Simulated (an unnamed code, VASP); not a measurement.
# TiAl: VASP beside the unnamed code, part 2 of 2

One calculation is typed for both programs; each brings its own data sets. How far apart do they land? The cell is taken from a series of runs on this material, whose earlier steps may have relaxed, scaled, displaced or heated it; both programs get it as it stands.

VASP 6.6.1 and the unnamed code.

So far. Step 5 (VASP: single point, PBEsol, pair 2): The run ends at a pressure of 0.95 GPa, with forces up to 0.26 eV/Å.

### 6. The unnamed code: single point, PBEsol, pair 2

Level of this step: the unnamed code beside VASP: Kohn-Sham DFT, plane waves, PBEsol (unnamed code).

The same cell, functional, mesh and smearing now go to the unnamed code, which takes its cutoff from its data sets.

The cell is taken from a series of runs on this material, whose earlier steps may have relaxed, scaled, displaced or heated it; both programs get it as it stands.

Contents of input.yaml:

```yaml
crystal:
  lattice:
    - [-3.1556724881, 0.0, 0.0]
    - [0.0, -3.1556724881, -3.1556724881]
    - [0.0, -3.1556724881, 3.1556724881]
  atoms:
    - { symbol: Ti, position: [0.5, 0.0209716784, 0.4555825987] }
    - { symbol: Ti, position: [0.5, 0.4790283216, 0.0444174013] }
    - { symbol: Al, position: [0.0, 0.9789527301, -0.044577502] }
    - { symbol: Al, position: [0.0, 0.5210472699, 0.544577502] }
kpoints:
  mp_grid: { grid: [14, 10, 10] }
hamiltonian:
  xc: pbesol
  pseudopotentials: { kind: paw, paw: { folder: soft_1 }, xc_functional: pbe }
scf:
  occupations: { method: methfessel_paxton, width: 0.2 }
output:
  forces: true
  stress: true
  eigenvalues: true
```

Run with:

```
> dft run input.yaml --threads 4 --pin off --max-ram 10240MiB --backend cpu --events-out ev --progress --plain --runs-dir out
```

Numbers of over 12 decimals in the logs are rounded to 6 here.

What it wrote:

```text
[...]
Crystal: 4 atoms, lattice volume = 62.850 Å³
Basis set: ecut = 420 eV, 1243 PW (Γ), exchange–correlation on 48×60×60 points (8 copies of the dense FFT grid, shifted against one another)
Bands: 19, of which v1, the nominal top of the filled ones, is band 15 counted from 1 (14 counted from 0)
Symmetry: 4 space group operations
[...]
k-points: 416 of 1400
[...]
--- Band table (eV; the first three rows and the last of 416) ---
  k-point 0: bands = [... 11 lower, 9.4392, 10.1238, 10.1526, 10.4581, 12.1879, 12.4053, 13.3303, 13.5851]
  k-point 1: bands = [... 11 lower, 9.2986, 10.1508, 10.3515, 10.6068, 12.1986, 12.4063, 13.2455, 13.4904]
  k-point 2: bands = [... 11 lower, 9.2885, 10.1677, 10.3923, 11.0129, 12.2211, 12.4200, 13.0429, 13.1274]
  k-point 415: bands = [... 11 lower, 9.2814, 9.4647, 9.4905, 10.3108, 10.5615, 12.1034, 12.4271, 12.5400]
[key lines of the parts left out:]
SCF converged after 8 iterations
Free energy (F): -5998.030643 eV
Fermi energy:    11.414482 eV
P = ⅓ Tr σ = 0.9070 GPa (9.070 kbar)
```

It took 9.4 s on 4 threads of Arm Neoverse V1, shared host; peak memory 0.65 GiB.

The run ends at a pressure of 0.91 GPa, with forces up to 0.27 eV/Å.

### 7. Side by side

Compared:

```
      quantity  unnamed  VASP  difference
pressure (GPa)    0.91  0.95       -0.05
```

Forces (eV/Å; atoms numbered as in POSCAR):

```
atom        unnamed x, y, z           VASP x, y, z
 Ti1    0.000, 0.018, 0.266    0.000, 0.019, 0.262
 Ti2  0.000, -0.018, -0.266  0.000, -0.019, -0.262
 Al3   0.000, 0.021, -0.138   0.000, 0.018, -0.137
 Al4   0.000, -0.021, 0.138   0.000, -0.018, 0.137
```

The forces differ by 2.6 meV/Å r.m.s., which is 2.1 % of the r.m.s. force of 0.121 eV/Å (both taken over all components).

### 8. VASP: single point, PBEsol, pair 3

With cell and atoms fixed, the geometry can't cause a difference; cores, projectors, grids and the points listed under the comparison can.

Contents of INCAR:

```
SYSTEM = TiAl
PREC = Accurate
ENCUT = 500
EDIFF = 1E-06
NELM = 120
ISMEAR = 1
SIGMA = 0.2
LREAL = .FALSE.
ALGO = Normal
GGA = PS
NBANDS = 21
LASPH = .TRUE.
LORBIT = 11
LWAVE = .FALSE.
LCHARG = .FALSE.
ISIF = 2
GGA_COMPAT = .FALSE.
KPAR = 2
```

Contents of POSCAR:

```
TiAl
1.0
   -3.1556724881      0.0000000000      0.0000000000
    0.0000000000     -3.1556724881     -3.1556724881
    0.0000000000     -3.1556724881      3.1556724881
Ti Al
2 2
Direct
    0.5000000000      0.0305042595      0.4353928708
    0.5000000000      0.4694957405      0.0646071292
    0.0000000000      0.9693857892      0.9351599971
    0.0000000000      0.5306142108      0.5648400029
```

Contents of KPOINTS:

```
Automatic mesh
0
Gamma
14 10 10
0 0 0
```

The projector-augmented-wave data sets are Ti_sv and Al (PBE family, release 64).

Run with:

```
> mpirun -np 2 vasp_std
```

What it wrote:

```text
[... set-up lines as in an earlier step ...]
 entering main loop
       N       E                     dE             d eps       ncg     rms          rms(c)
DAV:   1     0.297461322048E+03    0.29746E+03   -0.14457E+04 17520   0.151E+03
DAV:   2     0.488764143991E+01   -0.29257E+03   -0.28581E+03 17552   0.449E+02
DAV:   3    -0.267902200867E+02   -0.31678E+02   -0.30824E+02 33198   0.122E+02
DAV:   4    -0.291121134212E+02   -0.23219E+01   -0.22942E+01 22877   0.314E+01
[...]
DAV:  11    -0.258726275821E+02   -0.10080E-03   -0.38964E-04 26313   0.197E-01    0.206E-02
DAV:  12    -0.258726318946E+02   -0.43126E-05   -0.32738E-05 24148   0.487E-02    0.714E-03
DAV:  13    -0.258726318192E+02    0.75454E-07   -0.12655E-06 14518   0.193E-02
   1 F= -.25872632E+02 E0= -.25869159E+02  d E =-.104175E-01
```

From OUTCAR (step 8):

```text
  Total       -2.6063858      2.8930916      2.1780950      0.0000000     -0.9576881      0.0000000
  in kB      -66.4421247     73.7508462     55.5241124      0.0000000    -24.4134361      0.0000000
  external PRESSURE =      20.9442780 kB  Pullay stress =       0.0000000 kB

 POSITION                                       TOTAL-FORCE (eV/Angst)
 -----------------------------------------------------------------------------------
     -1.57784     -1.47022      1.27770         0.000000      0.039547      0.736609
     -1.57784     -1.68545     -1.27770         0.000000     -0.039547     -0.736609
      0.00000     -6.01012     -0.10801         0.000000     -0.472726     -0.198865
      0.00000     -3.45689      0.10801         0.000000      0.472726      0.198865
 -----------------------------------------------------------------------------------
    total drift:                               -0.000000      0.000000     -0.000000

  FREE ENERGIE OF THE ION-ELECTRON SYSTEM (eV)
  ---------------------------------------------------
  free  energy   TOTEN  =       -25.8726318192 eV

  energy  without entropy=      -25.8622143642  energy(sigma->0) =      -25.86915933

[... 2 parts as in an earlier step ...]

[... 1 further part left out ...]
[key lines of the parts left out:]
E-fermi :   8.6567
```

The run ends at a pressure of 2.09 GPa, with forces up to 0.74 eV/Å.

### 9. The unnamed code: single point, PBEsol, pair 3

The same cell, functional, mesh and smearing now go to the unnamed code, which takes its cutoff from its data sets.

The cell is taken from a series of runs on this material, whose earlier steps may have relaxed, scaled, displaced or heated it; both programs get it as it stands.

input.yaml, the sections that differ from step 6:

```yaml
crystal:
  lattice:
    - [-3.1556724881, 0.0, 0.0]
    - [0.0, -3.1556724881, -3.1556724881]
    - [0.0, -3.1556724881, 3.1556724881]
  atoms:
    - { symbol: Ti, position: [0.5, 0.0305042595, 0.4353928708] }
    - { symbol: Ti, position: [0.5, 0.4694957405, 0.0646071292] }
    - { symbol: Al, position: [0.0, 0.9693857892, -0.0648400029] }
    - { symbol: Al, position: [0.0, 0.5306142108, 0.5648400029] }
# kpoints, hamiltonian, scf, output: as in step 6
```

Run with:

```
> dft run input.yaml --threads 4 --pin off --max-ram 10240MiB --backend cpu --events-out ev --progress --plain --runs-dir out
```

What it wrote:

```text
[...]
Crystal: 4 atoms, lattice volume = 62.850 Å³
Basis set: ecut = 420 eV, 1243 PW (Γ), exchange–correlation on 48×60×60 points (8 copies of the dense FFT grid, shifted against one another)
Bands: 19, of which v1, the nominal top of the filled ones, is band 15 counted from 1 (14 counted from 0)
Symmetry: 4 space group operations
[...]
k-points: 416 of 1400
[...]
--- Band table (eV; the first three rows and the last of 416) ---
  k-point 0: bands = [... 11 lower, 9.3952, 10.1467, 10.1917, 10.7418, 12.0663, 12.5252, 13.0950, 13.2180]
  k-point 1: bands = [... 11 lower, 9.2155, 10.1785, 10.4351, 10.8071, 12.0754, 12.5149, 13.0644, 13.1513]
  k-point 2: bands = [... 11 lower, 9.1618, 10.1876, 10.6107, 11.0549, 12.0988, 12.4844, 12.9237, 13.0001]
  k-point 415: bands = [... 11 lower, 9.1182, 9.4330, 9.5082, 10.4949, 10.8750, 11.8860, 12.5521, 12.7626]
[key lines of the parts left out:]
SCF converged after 8 iterations
Free energy (F): -5997.915083 eV
Fermi energy:    11.344875 eV
P = ⅓ Tr σ = 2.0160 GPa (20.160 kbar)
```

Elapsed: 9 s, on 4 threads of Arm Neoverse V1, shared host; peak memory 0.66 GiB.

The run ends at a pressure of 2.02 GPa, with forces up to 0.74 eV/Å.

### 10. Side by side

Both answers:

```
      quantity  unnamed  VASP  difference
pressure (GPa)    2.02  2.09       -0.08
```

Forces (eV/Å; atoms numbered as in POSCAR):

```
atom        unnamed x, y, z           VASP x, y, z
 Ti1    0.000, 0.038, 0.739    0.000, 0.040, 0.737
 Ti2  0.000, -0.038, -0.739  0.000, -0.040, -0.737
 Al3  0.000, -0.466, -0.199  0.000, -0.473, -0.199
 Al4    0.000, 0.466, 0.199    0.000, 0.473, 0.199
```

The forces differ by 3.0 meV/Å r.m.s., which is 0.8 % of the r.m.s. force of 0.367 eV/Å (both taken over all components).

### 11. Outcome

| Property | Result |
| --- | --- |
| r.m.s. force difference (single point, PBEsol, pair 1) | 1.6 meV/Å |
| r.m.s. force difference (single point, PBEsol, pair 2) | 2.6 meV/Å |
| r.m.s. force difference (single point, PBEsol, pair 3) | 0.81 % of the r.m.s. force |

What this shows: The r.m.s. force difference is 0.81 % of the r.m.s. force (single point, PBEsol, pair 3), within the 3 % picked in this series as the mark of a large difference. 4 further pairs of this series are not shown here. Such differences can come from data sets, numerical settings and the points named under the comparisons, not from the functional's error against experiment.

[Lines on the potential files, build, host, timing and source positions are cut from VASP's logs without a mark.]

[Logs are printed without paths, hosts, clocks, repeated set-up lines and the standing remarks that a program may print on its own settings, such as how far it seeks lower states.]

[Hosts, paths, dates, database ids (printed as entryN), source tags and the programs' standing remarks are cut or masked in the printed files.]

[VASP runs that did not converge can be left out without a line of their own.]
